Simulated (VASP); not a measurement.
# TiZn (Pm-3m) in VASP: a series of runs

TiZn is run at these levels: r2SCAN; tasks: single point, relaxation of cell and atoms.

Program: VASP 6.6.1. These are calculated values, not measurements. Logs are shortened: lines on timing, memory, paths and dates and some standing lists are left out, and cuts for length are marked.

### Step 1. The cell of the first run

Symmetry: Pm-3m, No. 221, cubic system. Conventional cell: a = 3.121 Å, b = 3.121 Å, c = 3.121 Å, α = 90.00°, β = 90.00°, γ = 90.00°. Ti (site symmetry m-3m) has 8 Zn at 2.70 Å and 6 Ti at 3.12 Å within 3.6 Å. Zn (site symmetry m-3m) has 8 Ti at 2.70 Å and 6 Zn at 3.12 Å within 3.6 Å.

### Step 2. Single point, r2SCAN

File POSCAR:

```
TiZn
1.0
    3.1214322855      0.0000000000      0.0000000000
    0.0000000000      3.1214322855      0.0000000000
    0.0000000000      0.0000000000      3.1214322855
Ti Zn
1 1
Direct
    0.5000000000      0.5000000000      0.5000000000
    0.0000000000      0.0000000000      0.0000000000
```

File INCAR.step1:

```
ALGO = Normal ; EDIFF = 1E-4
ENCUT = 520 ; GGA = PE
ISMEAR = 0 ; LASPH = True
LCHARG = False ; LREAL = False
LWAVE = True ; NBANDS = 19
NELM = 100 ; PREC = Accurate
SIGMA = 0.1
```

File INCAR.step2:

```
ALGO = Normal ; EDIFF = 1E-6
ENCUT = 520 ; ISIF = 2
ISMEAR = 0 ; ISTART = 1
LASPH = True ; LCHARG = False
LMIXTAU = True ; LREAL = False
LWAVE = False ; METAGGA = R2SCAN
NBANDS = 19 ; NELM = 100
PREC = Accurate ; SIGMA = 0.1
```

File KPOINTS:

```
k-points
0
Gamma
  14 14 14
```

Potentials or basis: VASP PAW PBE potentials, release 64 (Ti_sv, Zn).

Launch:

```bash
$ cat potpaw_PBE.64/Ti_sv/POTCAR potpaw_PBE.64/Zn/POTCAR > POTCAR
$ cp INCAR.step1 INCAR
$ mpirun -np 1 vasp_std > vasp.out
$ cp INCAR.step2 INCAR
$ mpirun -np 1 vasp_std > vasp.out
```

OUTCAR:

```text
EDIFF = 1E-6
   ENCUT = 520
   ISIF = 2
   ISMEAR = 0
   ISTART = 1
   LASPH = True
   LREAL = False
   METAGGA = R2SCAN
   NELM = 100
   PREC = Accurate

 ion  position               nearest neighbor table
   1  0.500  0.500  0.500-   2 2.70   2 2.70   2 2.70   2 2.70   2 2.70   2 2.70   2 2.70   2 2.70

   2  0.000  0.000  0.000-   1 2.70   1 2.70   1 2.70   1 2.70   1 2.70   1 2.70   1 2.70   1 2.70

  LATTYP: Found a simple cubic cell.
 ALAT       =     3.1214322855

  Lattice vectors:

 A1 = (   3.1214322855,   0.0000000000,   0.0000000000)
 A2 = (   0.0000000000,   3.1214322855,   0.0000000000)
 A3 = (   0.0000000000,   0.0000000000,   3.1214322855)

Analysis of symmetry for initial positions (statically):
=====================================================================
 Subroutine PRICEL returns:
 Original cell was already a primitive cell.

 Routine SETGRP: Setting up the symmetry group for a
 simple cubic supercell.

 Subroutine GETGRP returns: Found 48 space group operations
 (whereof 48 operations were pure point group operations)
 out of a pool of 48 trial point group operations.

The static configuration has the point symmetry O_h .

Analysis of symmetry for dynamics (positions and initial velocities):
=====================================================================
 Subroutine PRICEL returns:
 Original cell was already a primitive cell.

 Routine SETGRP: Setting up the symmetry group for a
 simple cubic supercell.

 Subroutine GETGRP returns: Found 48 space group operations
 (whereof 48 operations were pure point group operations)
 out of a pool of 48 trial point group operations.

The dynamic configuration has the point symmetry O_h .

 Subroutine INISYM returns: Found 48 space group operations
 (whereof 48 operations are pure point group operations),
 and found     1 'primitive' translations

----------------------------------------------------------------------------------------

                                     Primitive cell

  volume of cell :      30.4132

  direct lattice vectors                    reciprocal lattice vectors
     3.121432286  0.000000000  0.000000000     0.320365752  0.000000000  0.000000000
     0.000000000  3.121432286  0.000000000     0.000000000  0.320365752  0.000000000
     0.000000000  0.000000000  3.121432286     0.000000000  0.000000000  0.320365752

  length of vectors
     3.121432286  3.121432286  3.121432286     0.320365752  0.320365752  0.320365752

  position of ions in fractional coordinates (direct lattice)
     0.500000000  0.500000000  0.500000000
     0.000000000  0.000000000  0.000000000

  ion indices of the primitive-cell ions
   primitive index   ion index
                 1           1
                 2           2

----------------------------------------------------------------------------------------

 KPOINTS: k-points

Automatic generation of k-mesh.
 Grid dimensions read from file:
 generate k-points for:   14   14   14

 Generating k-lattice:

  Cartesian coordinates                     Fractional coordinates (reciprocal lattice)
     0.022883268  0.000000000  0.000000000     0.071428571  0.000000000  0.000000000
     0.000000000  0.022883268  0.000000000     0.000000000  0.071428571  0.000000000
     0.000000000  0.000000000  0.022883268     0.000000000  0.000000000  0.071428571

  Length of vectors
     0.022883268  0.022883268  0.022883268

  Shift w.r.t. Gamma in fractional coordinates (k-lattice)
     0.000000000  0.000000000  0.000000000

 Subroutine IBZKPT returns following result:
 ===========================================

 Found    120 irreducible k-points:

 Following reciprocal coordinates:
            Coordinates               Weight
  0.000000  0.000000  0.000000      1.000000
  0.071429  0.000000  0.000000      6.000000
  0.142857  0.000000  0.000000      6.000000
  0.214286  0.000000  0.000000      6.000000
  0.285714  0.000000  0.000000      6.000000
  0.357143  0.000000  0.000000      6.000000
[... 16 lines left out ...]
  0.285714  0.214286  0.000000     24.000000
  0.357143  0.214286  0.000000     24.000000
 [... further k-points ...]
   k-points           NKPTS =    120   k-points in BZ     NKDIM =    120   number of bands    NBANDS=     19
   number of dos      NEDOS =    301   number of ions     NIONS =      2
   total plane-waves  NPLWV =  13824
   dimension x,y,z NGX =    24 NGY =   24 NGZ =   24
   dimension x,y,z NGXF=    48 NGYF=   48 NGZF=   48
   ions per type =               1   1
   NGX,Y,Z   is equivalent  to a cutoff of  12.78, 12.78, 12.78 a.u.
   NGXF,Y,Z  is equivalent  to a cutoff of  25.56, 25.56, 25.56 a.u.
 SYSTEM =  unknown system
   PREC   = accura    normal or accurate (medium, high low for compatibility)
   ISTART =      1    job   : 0-new  1-cont  2-samecut
   ICHARG =      0    charge: 1-file 2-atom 10-const
   ISPIN  =      1    spin polarized calculation?
   LNONCOLLINEAR =      F non collinear calculations
   LSORBIT =      F    spin-orbit coupling
   LASPH  =      T    aspherical Exc in radial PAW
   ENCUT  =  520.0 eV  38.22 Ry    6.18 a.u.   5.80  5.80  5.80*2*pi/ulx,y,z
   NELM   =    100;   NELMIN=  2; NELMDL=  0     # of ELM steps
   EDIFF  = 0.1E-05   stopping-criterion for ELM
   LREAL  =      F    real-space projection
   EDIFFG = 0.1E-04   stopping-criterion for IOM
   NSW    =      0    number of steps for IOM
   IBRION =     -1    ionic relax: 0-MD 1-quasi-New 2-CG
   NFREE  =      0    steps in history (QN), initial steepest desc. (CG)
   ISIF   =      2    stress and relaxation
   ISYM   =      2    0-nonsym 1-usesym 2-fastsym
   POTIM  = 0.5000    time-step for ionic-motion
   TEBEG  =    0.0;   TEEND  =   0.0 temperature during run
   PSTRESS=    0.0 pullay stress
   NELECT =      24.0000    total number of electrons
   NUPDOWN=      -1.0000    fix difference up-down
   EMIN   =  10.00;   EMAX   =-10.00  energy-range for DOS
   EFERMI =   0.00;   METHOD = LEGACY
   ISMEAR =     0;   SIGMA  =   0.10  broadening in eV -4-tet -1-fermi 0-gaus
   EFERMI_NEDOS =   21; number of points for ismear=-14 and -15
   IALGO  =     38    algorithm
   IMIX   =      4    mixing-type and parameters
     AMIX     =   0.40;   BMIX     =  1.00
     AMIX_MAG =   1.60;   BMIX_MAG =  1.00
  volume/ion in A,a.u.               =      15.21       102.62
  Fermi-wavevector in a.u.,A,eV,Ry     =   1.512834  2.858842 31.139208  2.288667
  Thomas-Fermi vector in A             =   2.622706
   LORBIT       =      0    0 simple, 1 ext, 2 COOP (PROOUT), +10 PAW based schemes
   METAGGA = R2SCAN    functional components
   LHFCALC =     F    Hartree Fock is set to
   AEXX    =    0.0000 exact exchange contribution
   IVDW    =     0    specifies the selected vdW correction
   LEPSILON=     F    determine dielectric tensor
   LRPA    =     F    only Hartree local field effects (RPA)
 non-spin polarized calculation
 Gauss-broadening in eV      SIGMA  =   0.10
  energy-cutoff  :      520.00
  volume of cell :       30.41
 maximum number of plane-waves:       840
 NGX is ok and might be reduce to    24
   NGX = 11   NGY = 11   NGZ = 11

 number of electron      23.9999965 magnetization

 Free energy of the ion-electron system (eV)
  ---------------------------------------------------
  ext. energy  EPLUGINS =         0.00000000
  ---------------------------------------------------
  free energy    TOTEN  =       -22.32286357 eV

  energy without entropy =      -22.32064841  energy(sigma->0) =      -22.32175599

 E-fermi :   6.2404     XC(G=0): -12.9473

 val. band max:        6.2381048280   @ k =   0.5000   0.4286   0.0000
 cond. band min:       6.2415183756   @ k =   0.5000   0.2143   0.0714
 fundamental gap:      0.0034135477
 Fermi energy:         6.2404067999

 k-point     1 :       0.0000    0.0000    0.0000
  band No.  band energies     occupation
      1     -53.0938      2.00000
      2     -28.2072      2.00000
      3     -28.2072      2.00000
      4     -28.2072      2.00000
      5      -2.7878      2.00000
      6      -1.5241      2.00000
[... 11 lines left out ...]
     18      12.9677      0.00000
     19      19.1006      0.00000

 k-point     2 :       0.0714    0.0000    0.0000
  band No.  band energies     occupation
      1     -53.0928      2.00000
      2     -28.2177      2.00000
      3     -28.2064      2.00000
      4     -28.2064      2.00000
      5      -2.6965      2.00000
      6      -1.5156      2.00000
[... 11 lines left out ...]
     18      13.1874      0.00000
     19      19.0378      0.00000

 k-point     3 :       0.1429    0.0000    0.0000
  band No.  band energies     occupation
      1     -53.0902      2.00000
      2     -28.2468      2.00000
      3     -28.2040      2.00000
      4     -28.2040      2.00000
      5      -2.4287      2.00000
      6      -1.4917      2.00000
[... 11 lines left out ...]
     18      13.7768      0.00000
     19      18.8551      0.00000

 k-point     4 :       0.2143    0.0000    0.0000
  band No.  band energies     occupation
      1     -53.0863      2.00000
      2     -28.2888      2.00000
      3     -28.2006      2.00000
      4     -28.2006      2.00000
      5      -2.0160      2.00000
      6      -1.4568      2.00000
[... 11 lines left out ...]
     18      14.6149      0.00000
     19      18.5755      0.00000

 k-point     5 :       0.2857    0.0000    0.0000
  band No.  band energies     occupation
      1     -53.0820      2.00000
      2     -28.3350      2.00000
      3     -28.1968      2.00000
      4     -28.1968      2.00000
      5      -1.6099      2.00000
      6      -1.4179      2.00000
[... 11 lines left out ...]
     18      15.6171      0.00000
     19      18.2475      0.00000
[... 334 lines left out ...]
      2     -28.4094      2.00000
      3     -28.2273      2.00000
      4     -28.1868      2.00000
      5      -1.3583      2.00000
      6      -1.2154      2.00000
[... 11 lines left out ...]
     18      17.6350      0.00000
     19      18.6018      0.00000

 k-point    22 :       0.2143    0.2143    0.0000
  band No.  band energies     occupation
      1     -53.0789      2.00000
      2     -28.2836      2.00000
      3     -28.2767      2.00000
      4     -28.1938      2.00000
      5      -1.5327      2.00000
      6      -1.3040      2.00000
[... 11 lines left out ...]
     18      15.7740      0.00000
     19      18.8090      0.00000

 k-point    23 :       0.2857    0.2143    0.0000
  band No.  band energies     occupation
      1     -53.0747      2.00000
      2     -28.3255      2.00000
      3     -28.2749      2.00000
      4     -28.1899      2.00000
      5      -1.4460      2.00000
      6      -1.2734      2.00000
[... 11 lines left out ...]
     18      16.5227      0.00000
     19      18.3173      0.00000

 k-point    24 :       0.3571    0.2143    0.0000
  band No.  band energies     occupation
      1     -53.0708      2.00000
      2     -28.3657      2.00000
      3     -28.2706      2.00000
      4     -28.1864      2.00000
      5      -1.4048      2.00000
      6      -1.2747      2.00000
[... 11 lines left out ...]
     18      17.3453      0.00000
     19      17.4611      0.00000

 [... further k-points ...]

------------------------ aborting loop because EDIFF is reached ----------------------------------------

  FORCE on cell =-STRESS in cart. coord.  units (eV):
  Direction    XX          YY          ZZ          XY          YZ          ZX
  --------------------------------------------------------------------------------------
  -------------------------------------------------------------------------------------
  Total        0.0926052      0.0926052      0.0926052      0.0000000      0.0000000     -0.0000000
  in kB        4.8784781      4.8784781      4.8784781      0.0000000      0.0000000     -0.0000000
  external PRESSURE =       4.8784781 kB  Pullay stress =       0.0000000 kB

 VOLUME and BASIS-vectors are now :
 -----------------------------------------------------------------------------
  energy-cutoff  :      520.00
  volume of cell :       30.41
      direct lattice vectors                 reciprocal lattice vectors
     3.121432286  0.000000000  0.000000000     0.320365752  0.000000000  0.000000000
     0.000000000  3.121432286  0.000000000     0.000000000  0.320365752  0.000000000
     0.000000000  0.000000000  3.121432286     0.000000000  0.000000000  0.320365752

 POSITION                                       TOTAL-FORCE (eV/Angst)
 -----------------------------------------------------------------------------------
      1.56072      1.56072      1.56072         0.000000      0.000000      0.000000
      0.00000      0.00000      0.00000         0.000000      0.000000      0.000000
 -----------------------------------------------------------------------------------
    total drift:                                0.000000      0.000000     -0.000000

  FREE ENERGIE OF THE ION-ELECTRON SYSTEM (eV)
  ---------------------------------------------------
  free  energy   TOTEN  =       -22.3228635684 eV

  energy  without entropy=      -22.3206484103  energy(sigma->0) =      -22.32175599
```

Wall time 59 s (1 thread of Intel Xeon 6975P-C (Granite Rapids), shared host); peak memory 0.19 GiB.

Results:

```yaml
Free_energy: -22.3229 eV
Pressure: 0.5 GPa
Band_gap_on_the_k_mesh: zero (bands 12 and 13 overlap by 0.26 eV)
```

Caveat: the PAW data sets were made with another functional, which shifts forces and pressure a little.

### Step 3. Relaxation of cell and atoms, r2SCAN

This run uses another cell than the first one, of 15.24 Å³/atom.

File POSCAR:

```
TiZn
1.0
    3.1237475700      0.0000000000      0.0000000000
    0.0000000000      3.1237475700      0.0000000000
    0.0000000000      0.0000000000      3.1237475700
Ti Zn
1 1
Direct
    0.5000000000      0.5000000000      0.5000000000
    0.0000000000      0.0000000000      0.0000000000
```

File INCAR.step1:

```
SYSTEM = TiZn
PREC = Accurate
ENCUT = 600
ISMEAR = 0
SIGMA = 0.1
LREAL = .FALSE.
LASPH = .TRUE.
NELM = 100
GGA = PE
ALGO = Normal
EDIFF = 1E-4
LWAVE = .TRUE.
LCHARG = .FALSE.
```

File INCAR.step2:

```
SYSTEM = TiZn
PREC = Accurate
ENCUT = 600
EDIFF = 1E-6
ISMEAR = 0
SIGMA = 0.1
LREAL = .FALSE.
LASPH = .TRUE.
NELM = 100
ALGO = Normal
ISIF = 3
LWAVE = .FALSE.
LCHARG = .FALSE.
METAGGA = R2SCAN
LMIXTAU = .TRUE.
IBRION = 2
NSW = 100
EDIFFG = -0.005
ISTART = 1
```

File KPOINTS:

```
Automatic mesh
0
G
  14 14 14
  0 0 0
```

Potentials or basis: VASP PAW PBE potentials, release 64 (Ti_sv, Zn).

Launch:

```bash
$ cat potpaw_PBE.64/Ti_sv/POTCAR potpaw_PBE.64/Zn/POTCAR > POTCAR
$ cp INCAR.step1 INCAR
$ mpirun -np 1 vasp_std > vasp.out
$ cp INCAR.step2 INCAR
$ mpirun -np 1 vasp_std > vasp.out
```

Wall time 4.4 min (1 thread of Intel Xeon 6975P-C (Granite Rapids), shared host); peak memory 0.22 GiB.

Results (log left out):

| Property | Result |
| --- | --- |
| Free energy | -22.3240 eV |
| Relaxed volume | 15.25 Å³/atom |
| Relaxed cell | a = 3.125 Å, b = 3.125 Å, c = 3.125 Å, α = 90.00°, β = 90.00°, γ = 90.00° |
| Space group after relaxing (to 0.1 Å) | Pm-3m (No. 221) |
| Energy gained by relaxing | 0.0 meV/atom |
| Ionic steps | 3 |
| Pressure after relaxing | 0.1 GPa |
| Band gap on the k mesh | zero (bands 12 and 13 overlap by 0.26 eV) |

Final structure:
```xyz
2
Lattice="3.1247 0.0000 0.0000 0.0000 3.1247 0.0000 0.0000 0.0000 3.1247" Properties=species:S:1:pos:R:3 pbc="T T T"
Ti    1.5623    1.5623    1.5623
Zn    0.0000    0.0000    0.0000
```

Levels at points of the mesh, in eV from the Fermi level:
```csv
k point,band 10,band 11,band 12,band 13,band 14,band 15
"(0.00, 0.00, 0.00)",-7.21,-0.62,-0.62,2.44,2.44,2.44
"(0.50, 0.00, 0.00)",-4.82,-4.53,-0.45,0.75,0.75,2.43
"(0.50, 0.50, 0.00)",-3.86,-0.93,-0.93,-0.26,1.67,1.67
"(0.50, 0.50, 0.50)",-2.39,-2.39,-2.39,2.34,3.07,3.07
```

Caveat: the PAW data sets were made with another functional, which shifts forces and pressure a little.

### Step 4. Single point, r2SCAN

File POSCAR:

```
TiZn
1.0
    3.1214322855      0.0000000000      0.0000000000
    0.0000000000      3.1214322855      0.0000000000
    0.0000000000      0.0000000000      3.1214322855
Ti Zn
1 1
Direct
    0.5000000000      0.5000000000      0.5000000000
    0.0000000000      0.0000000000      0.0000000000
```

File INCAR.step1:

```
PREC     = Accurate       # precision mode
ENCUT    = 520            # plane-wave cutoff, eV
ISMEAR   = 0              # smearing method
SIGMA    = 0.15           # smearing width, eV
LREAL    = F              # projectors in reciprocal space
LASPH    = T              # aspherical terms in the spheres
NELM     = 100            # most SCF steps
NBANDS   = 19             # bands
GGA      = PE             # functional
ALGO     = Normal         # electronic algorithm
EDIFF    = 1E-4           # SCF threshold, eV
LWAVE    = T              # write WAVECAR
LCHARG   = F              # write CHGCAR
```

File INCAR.step2:

```
PREC     = Accurate       # precision mode
ENCUT    = 520            # plane-wave cutoff, eV
EDIFF    = 1E-6           # SCF threshold, eV
ISMEAR   = 0              # smearing method
SIGMA    = 0.15           # smearing width, eV
LREAL    = F              # projectors in reciprocal space
LASPH    = T              # aspherical terms in the spheres
NELM     = 100            # most SCF steps
ALGO     = Normal         # electronic algorithm
ISIF     = 2              # what is computed and relaxed
LWAVE    = F              # write WAVECAR
LCHARG   = T              # write CHGCAR
METAGGA  = R2SCAN         # meta-GGA
LMIXTAU  = T            
LELF     = T              # ELF
LVHAR    = T            
NBANDS   = 19             # bands
ISTART   = 1
```

File KPOINTS:

```
Automatic mesh
0
Gamma
  14 14 14
```

Launch:

```bash
$ cat potpaw_PBE.64/Ti_sv/POTCAR potpaw_PBE.64/Zn/POTCAR > POTCAR
$ cp INCAR.step1 INCAR
$ mpirun -np 1 vasp_std > vasp.out
$ cp INCAR.step2 INCAR
$ mpirun -np 1 vasp_std > vasp.out
```

It took 64 s on 1 thread of Intel Xeon 6975P-C (Granite Rapids), shared host; peak memory 0.19 GiB.

The run converged. Its results:

| Item | Value |
| --- | --- |
| Free energy | -22.3244 eV |
| Pressure | 0.5 GPa |
| Band gap on the k mesh | zero (bands 12 and 13 overlap by 0.26 eV) |

Levels at points of the mesh, in eV from the Fermi level:
```tsv
k point	band 9	band 10	band 11	band 12	band 13	band 14	band 15	band 16
(0.00, 0.00, 0.00)	-7.22	-7.22	-0.63	-0.63	2.44	2.44	2.44	6.72
(0.50, 0.00, 0.00)	-7.17	-4.83	-4.54	-0.46	0.74	0.74	2.44	3.48
(0.50, 0.50, 0.00)	-6.99	-3.87	-0.93	-0.93	-0.26	1.67	1.67	3.01
(0.50, 0.50, 0.50)	-6.98	-2.40	-2.40	-2.40	2.36	3.08	3.08	5.82
```

Caveat: the PAW data sets were made with another functional, which shifts forces and pressure a little.

### Step 5. Summary

```csv
task,cell,cutoff (eV),smearing,gap on the mesh (eV),pressure (GPa)
single point,"a = 3.121 Å, 2 atoms",520,gaussian 0.1 eV,none,0.5
relaxation of cell and atoms,"relaxed from a = 3.124 Å, 2 atoms",600,gaussian 0.1 eV,none,0.1
single point,"a = 3.121 Å, 2 atoms",520,gaussian 0.15 eV,none,0.5
```

Alike in all rows: level r2SCAN; potentials or basis VASP PAW PBE potentials, release 64 (Ti_sv, Zn); no spin polarisation; k mesh 14 × 14 × 14.

Caveats: the PAW data sets were made with another functional, which shifts forces and pressure a little.

Total energies depend on the potentials used, so only differences within one code and one set of settings carry meaning.

The gap in the log of VASP goes by the Fermi energy; the results here count the filled bands.